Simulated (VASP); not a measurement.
# BaSbPt (P-6m2) in VASP: further runs

The runs below take BaSbPt through single point, relaxation of cell and atoms, with PBEsol.

Program: VASP 6.6.1. These are calculated values, not measurements. Logs are shortened: lines on timing, memory, paths and dates and some standing lists are left out, and cuts for length are marked.

## Step 1: The cell of the first run

It takes space group P-6m2 (No. 187, hexagonal). Conventional cell: a = 4.538 Å, b = 4.538 Å, c = 4.846 Å, α = 90.00°, β = 90.00°, γ = 120.00°. Within 4.9 Å of Ba (site symmetry -6m2) lie 6 Pt at 3.57 Å and 6 Sb at 3.57 Å and 8 Ba at 4.54 to 4.85 Å. Within 3.6 Å of Pt (site symmetry -6m2) lie 3 Sb at 2.62 Å and 6 Ba at 3.57 Å. Within 3.6 Å of Sb (site symmetry -6m2) lie 3 Pt at 2.62 Å and 6 Ba at 3.57 Å.

## Step 2: Single point, PBEsol

Contents of INCAR:

```
SYSTEM = BaSbPt
  PREC = Accurate
  ENCUT = 520
  EDIFF = 1E-6
  ISMEAR = 0
  SIGMA = 0.05
  LREAL = .False.
  LASPH = .True.
  NELM = 100
  ALGO = Fast
  ISIF = 2
  LWAVE = .False.
  LCHARG = .False.
  GGA = PS
  NBANDS = 20
```

Contents of KPOINTS:

```
regular mesh
0
Gamma
  8 8 8
  0 0 0
```

Contents of POSCAR:

```
BaSbPt
1.0
    4.5375080278      0.0000000000      0.0000000000
   -2.2687540139      3.9295972220      0.0000000000
    0.0000000000      0.0000000000      4.8457019313
Ba Pt Sb
1 1 1
Direct
    0.0000000000      0.0000000000      0.0000000000
    0.3333333333      0.6666666667      0.5000000000
    0.6666666667      0.3333333333      0.5000000000
```

Potentials or basis: VASP PAW PBE potentials, release 64 (Ba_sv, Pt, Sb).

On the command line:

```
$ cat potpaw_PBE.64/Ba_sv/POTCAR potpaw_PBE.64/Pt/POTCAR potpaw_PBE.64/Sb/POTCAR > POTCAR
$ mpirun -np 1 vasp_std > vasp.out
```

OUTCAR:

```text
SYSTEM = BaSbPt
   PREC = Accurate
   ENCUT = 520
   EDIFF = 1E-6
   ISMEAR = 0
   LREAL = .False.
   LASPH = .True.
   NELM = 100
   ISIF = 2
   GGA = PS

 ion  position               nearest neighbor table
   1  0.000  0.000  0.000-   2 3.57   3 3.57   2 3.57   3 3.57   3 3.57   3 3.57   2 3.57   2 3.57
                             3 3.57   3 3.57   2 3.57   2 3.57
   2  0.333  0.667  0.500-   3 2.62   3 2.62   3 2.62   1 3.57   1 3.57   1 3.57   1 3.57   1 3.57
                             1 3.57
   3  0.667  0.333  0.500-   2 2.62   2 2.62   2 2.62   1 3.57   1 3.57   1 3.57   1 3.57   1 3.57
                             1 3.57

  LATTYP: Found a hexagonal cell.
 ALAT       =     4.5375080278
 C/A-ratio  =     1.0679214013

  Lattice vectors:

 A1 = (   4.5375080278,   0.0000000000,   0.0000000000)
 A2 = (  -2.2687540139,   3.9295972220,   0.0000000000)
 A3 = (   0.0000000000,   0.0000000000,   4.8457019313)

Analysis of symmetry for initial positions (statically):
=====================================================================
 Subroutine PRICEL returns:
 Original cell was already a primitive cell.

 Routine SETGRP: Setting up the symmetry group for a
 hexagonal supercell.

 Subroutine GETGRP returns: Found 12 space group operations
 (whereof 12 operations were pure point group operations)
 out of a pool of 24 trial point group operations.

The static configuration has the point symmetry D_3h.

Analysis of symmetry for dynamics (positions and initial velocities):
=====================================================================
 Subroutine PRICEL returns:
 Original cell was already a primitive cell.

 Routine SETGRP: Setting up the symmetry group for a
 hexagonal supercell.

 Subroutine GETGRP returns: Found 12 space group operations
 (whereof 12 operations were pure point group operations)
 out of a pool of 24 trial point group operations.

The dynamic configuration has the point symmetry D_3h.

 Subroutine INISYM returns: Found 12 space group operations
 (whereof 12 operations are pure point group operations),
 and found     1 'primitive' translations

----------------------------------------------------------------------------------------

                                     Primitive cell

  volume of cell :      86.4017

[... 86 lines left out ...]
   LSORBIT =      F    spin-orbit coupling
   LASPH  =      T    aspherical Exc in radial PAW
   ENCUT  =  520.0 eV  38.22 Ry    6.18 a.u.   8.44  8.44  9.01*2*pi/ulx,y,z
   NELM   =    100;   NELMIN=  2; NELMDL= -5     # of ELM steps
   EDIFF  = 0.1E-05   stopping-criterion for ELM
   LREAL  =      F    real-space projection
   EDIFFG = 0.1E-04   stopping-criterion for IOM
   NSW    =      0    number of steps for IOM
   IBRION =     -1    ionic relax: 0-MD 1-quasi-New 2-CG
   NFREE  =      0    steps in history (QN), initial steepest desc. (CG)
   ISIF   =      2    stress and relaxation
   ISYM   =      2    0-nonsym 1-usesym 2-fastsym
   POTIM  = 0.5000    time-step for ionic-motion
   TEBEG  =    0.0;   TEEND  =   0.0 temperature during run
   PSTRESS=    0.0 pullay stress
   NELECT =      25.0000    total number of electrons
   NUPDOWN=      -1.0000    fix difference up-down
   EMIN   =  10.00;   EMAX   =-10.00  energy-range for DOS
   EFERMI =   0.00;   METHOD = LEGACY
   ISMEAR =     0;   SIGMA  =   0.05  broadening in eV -4-tet -1-fermi 0-gaus
   EFERMI_NEDOS =   21; number of points for ismear=-14 and -15
   IALGO  =     68    algorithm
   IMIX   =      4    mixing-type and parameters
     AMIX     =   0.40;   BMIX     =  1.00
     AMIX_MAG =   1.60;   BMIX_MAG =  1.00
  volume/ion in A,a.u.               =      28.80       194.36
  Fermi-wavevector in a.u.,A,eV,Ry     =   1.082798  2.046192 15.952172  1.172452
  Thomas-Fermi vector in A             =   2.218848
   LORBIT       =      0    0 simple, 1 ext, 2 COOP (PROOUT), +10 PAW based schemes
   GGA     = PS    functional components
   LHFCALC =     F    Hartree Fock is set to
   AEXX    =    0.0000 exact exchange contribution
   IVDW    =     0    specifies the selected vdW correction
   LEPSILON=     F    determine dielectric tensor
   LRPA    =     F    only Hartree local field effects (RPA)
 non-spin polarized calculation
 RMM-DIIS sequential band-by-band and
 Gauss-broadening in eV      SIGMA  =   0.05
  energy-cutoff  :      520.00
  volume of cell :       86.40
 maximum number of plane-waves:      2358
 NGX is ok and might be reduce to    36
   NGX = 17   NGY = 17   NGZ = 19

 number of electron      25.0000000 magnetization

 Free energy of the ion-electron system (eV)
  ---------------------------------------------------
  ext. energy  EPLUGINS =         0.00000000
  ---------------------------------------------------
  free energy    TOTEN  =       -16.40117087 eV

  energy without entropy =      -16.39726353  energy(sigma->0) =      -16.39921720

 E-fermi :   5.2156     XC(G=0): -10.0098

 val. band max:        5.2130941614   @ k =   0.3750   0.2500   0.2500
 cond. band min:       5.2251143533   @ k =   0.1250   0.0000   0.1250
 fundamental gap:      0.0120201918
 Fermi energy:         5.2156414695

 k-point     1 :       0.0000    0.0000    0.0000
  band No.  band energies     occupation
      1     -22.1584      2.00000
      2      -7.4071      2.00000
      3      -7.2883      2.00000
      4      -7.2883      2.00000
      5      -4.9450      2.00000
      6       1.0018      2.00000
[... 541 lines left out ...]
     19      11.0341      0.00000
     20      11.9903      0.00000

 [... further k-points ...]

------------------------ aborting loop because EDIFF is reached ----------------------------------------

  FORCE on cell =-STRESS in cart. coord.  units (eV):
  Direction    XX          YY          ZZ          XY          YZ          ZX
  --------------------------------------------------------------------------------------
  -------------------------------------------------------------------------------------
  Total        0.1630652      0.1630652      0.3206436      0.0000000      0.0000000      0.0000000
  in kB        3.0237772      3.0237772      5.9458102      0.0000000      0.0000000      0.0000000
  external PRESSURE =       3.9977882 kB  Pullay stress =       0.0000000 kB

 VOLUME and BASIS-vectors are now :
 -----------------------------------------------------------------------------
  energy-cutoff  :      520.00
  volume of cell :       86.40
      direct lattice vectors                 reciprocal lattice vectors
     4.537508028  0.000000000  0.000000000     0.220385285  0.127239504  0.000000000
    -2.268754014  3.929597222  0.000000000     0.000000000  0.254479007  0.000000000
     0.000000000  0.000000000  4.845701931     0.000000000  0.000000000  0.206368451

 POSITION                                       TOTAL-FORCE (eV/Angst)
 -----------------------------------------------------------------------------------
      0.00000      0.00000      0.00000         0.000000      0.000000      0.000000
     -0.00000      2.61973      2.42285         0.000000     -0.000000      0.000000
      2.26875      1.30987      2.42285        -0.000000      0.000000      0.000000
 -----------------------------------------------------------------------------------
    total drift:                               -0.000000      0.000000     -0.000000

  FREE ENERGIE OF THE ION-ELECTRON SYSTEM (eV)
  ---------------------------------------------------
  free  energy   TOTEN  =       -16.4011708724 eV

  energy  without entropy=      -16.3972635341  energy(sigma->0) =      -16.39921720
```

OSZICAR:

```text
N       E                     dE             d eps       ncg     rms          rms(c)
DAV:   1     0.136362106900E+03    0.13636E+03   -0.10633E+04  2000   0.108E+03
DAV:   2    -0.850960300307E+01   -0.14487E+03   -0.13949E+03  2436   0.205E+02
DAV:   3    -0.166117900829E+02   -0.81022E+01   -0.79860E+01  2596   0.504E+01
DAV:   4    -0.167896356478E+02   -0.17785E+00   -0.17754E+00  2648   0.711E+00
DAV:   5    -0.167936293070E+02   -0.39937E-02   -0.39934E-02  2664   0.899E-01    0.796E+00
RMM:   6    -0.164953005895E+02    0.29833E+00   -0.17019E+00  2011   0.624E+00    0.359E+00
RMM:   7    -0.164172829346E+02    0.78018E-01   -0.16110E-01  2068   0.222E+00    0.223E+00
RMM:   8    -0.164020034123E+02    0.15280E-01   -0.35657E-02  2228   0.113E+00    0.257E-01
RMM:   9    -0.164009455217E+02    0.10579E-02   -0.97176E-03  2574   0.542E-01    0.115E-01
RMM:  10    -0.164011132537E+02   -0.16773E-03   -0.18391E-03  2848   0.227E-01    0.445E-02
RMM:  11    -0.164011813295E+02   -0.68076E-04   -0.57743E-04  2776   0.116E-01    0.326E-02
RMM:  12    -0.164011656104E+02    0.15719E-04   -0.17201E-04  2864   0.631E-02    0.902E-03
RMM:  13    -0.164011695857E+02   -0.39753E-05   -0.48689E-05  2994   0.258E-02    0.382E-03
RMM:  14    -0.164011710192E+02   -0.14336E-05   -0.11283E-05  2756   0.143E-02    0.469E-03
RMM:  15    -0.164011708724E+02    0.14683E-06   -0.38723E-06  2296   0.807E-03
   1 F= -.16401171E+02 E0= -.16399217E+02  d E =-.390734E-02
```

It took 61 s on 1 thread of AMD EPYC 9R45 (Zen 5), shared host; peak memory 0.25 GiB.

Results:

```
Free energy            : -16.4012 eV
Pressure               : 0.4 GPa
Band gap on the k mesh : zero (an odd number of electrons rules out a gap without spin polarisation)
```

Caveat: the PAW data sets were made with another functional, which shifts forces and pressure a little; spin-orbit coupling is left out, which moves the levels of the heavy elements.

## Step 3: Relaxation of cell and atoms, PBEsol

This run uses another cell than the first one, of 30.04 Å³/atom.

Contents of INCAR:

```
ALGO = Fast
EDIFF = 1E-6
EDIFFG = -0.01
ENCUT = 600
GGA = PS
IBRION = 2
ISIF = 3
ISMEAR = 0
LASPH = True
LCHARG = False
LREAL = False
LWAVE = False
NELM = 60
NSW = 80
PREC = Accurate
SIGMA = 0.05
```

Contents of KPOINTS:

```
k-points
0
Gamma
  8 8 8
```

Contents of POSCAR:

```
BaSbPt
1.0
    4.5679976171      0.0000000000      0.0000000000
   -2.2839988085      3.9560019808      0.0000000000
    0.0000000000      0.0000000000      4.9864066600
Ba Pt Sb
1 1 1
Direct
    0.0000000000      0.0000000000      0.0000000000
    0.3333333333      0.6666666667      0.5000000000
    0.6666666667      0.3333333333      0.5000000000
```

Potentials or basis: VASP PAW PBE potentials, release 64 (Ba_sv, Pt, Sb).

On the command line:

```
$ cat potpaw_PBE.64/Ba_sv/POTCAR potpaw_PBE.64/Pt/POTCAR potpaw_PBE.64/Sb/POTCAR > POTCAR
$ mpirun -np 1 vasp_std > vasp.out
```

Wall time 3.4 min (1 thread of AMD EPYC 9R45 (Zen 5), shared host); peak memory 0.28 GiB.

It converged, with:

```
Free energy                           : -16.4029 eV
Relaxed volume                        : 29.07 Å³/atom
Relaxed cell                          : a = 4.534 Å, b = 4.534 Å, c = 4.899 Å, α = 90.00°, β = 90.00°, γ = 120.00°
Space group after relaxing (to 0.1 Å) : P-6m2 (No. 187)
Energy gained by relaxing             : 5.9 meV/atom
Ionic steps                           : 6
Pressure after relaxing               : 0.0 GPa
Band gap on the k mesh                : zero (an odd number of electrons rules out a gap without spin polarisation)
```

The path:
```csv
step,energy change (eV),largest force (eV/Å),pressure (GPa),volume (Å³)
1,0.0000,0.0000,-1.98,90.11
2,-0.0027,0.0000,1.94,85.37
3,-0.0162,0.0000,-0.03,87.58
4,-0.0171,0.0000,-0.02,87.43
5,-0.0176,0.0000,-0.01,87.26
6,-0.0176,0.0000,-0.01,87.22
```

Final structure:
```cif
data_structure
_symmetry_space_group_name_H-M 'P 1'
_symmetry_Int_Tables_number 1
_cell_length_a 4.5341
_cell_length_b 4.5341
_cell_length_c 4.8988
_cell_angle_alpha 90.000
_cell_angle_beta 90.000
_cell_angle_gamma 120.000
_cell_volume 87.22
loop_
_atom_site_label
_atom_site_type_symbol
_atom_site_fract_x
_atom_site_fract_y
_atom_site_fract_z
_atom_site_occupancy
Ba1 Ba 0.00000 0.00000 0.00000 1
Pt1 Pt 0.33333 0.66667 0.50000 1
Sb1 Sb 0.66667 0.33333 0.50000 1
```

Levels at points of the mesh, in eV from the Fermi level:
| k point | band 10 | band 11 | band 12 | band 13 | band 14 | band 15 |
| --- | --- | --- | --- | --- | --- | --- |
| (0.00, 0.00, 0.00) | -2.39 | -0.78 | 0.95 | 1.12 | 1.12 | 2.08 |
| (0.50, 0.00, 0.00) | -2.52 | -2.43 | -0.34 | -0.07 | 1.43 | 3.49 |
| (0.00, 0.00, 0.50) | -2.47 | -1.96 | 2.20 | 2.23 | 2.23 | 3.12 |
| (0.50, 0.00, 0.50) | -2.33 | -2.03 | -1.18 | -0.35 | 0.81 | 3.88 |

Caveat: the PAW data sets were made with another functional, which shifts forces and pressure a little; spin-orbit coupling is left out, which moves the levels of the heavy elements.

The gap in the log of VASP goes by the Fermi energy; the results here count the filled bands.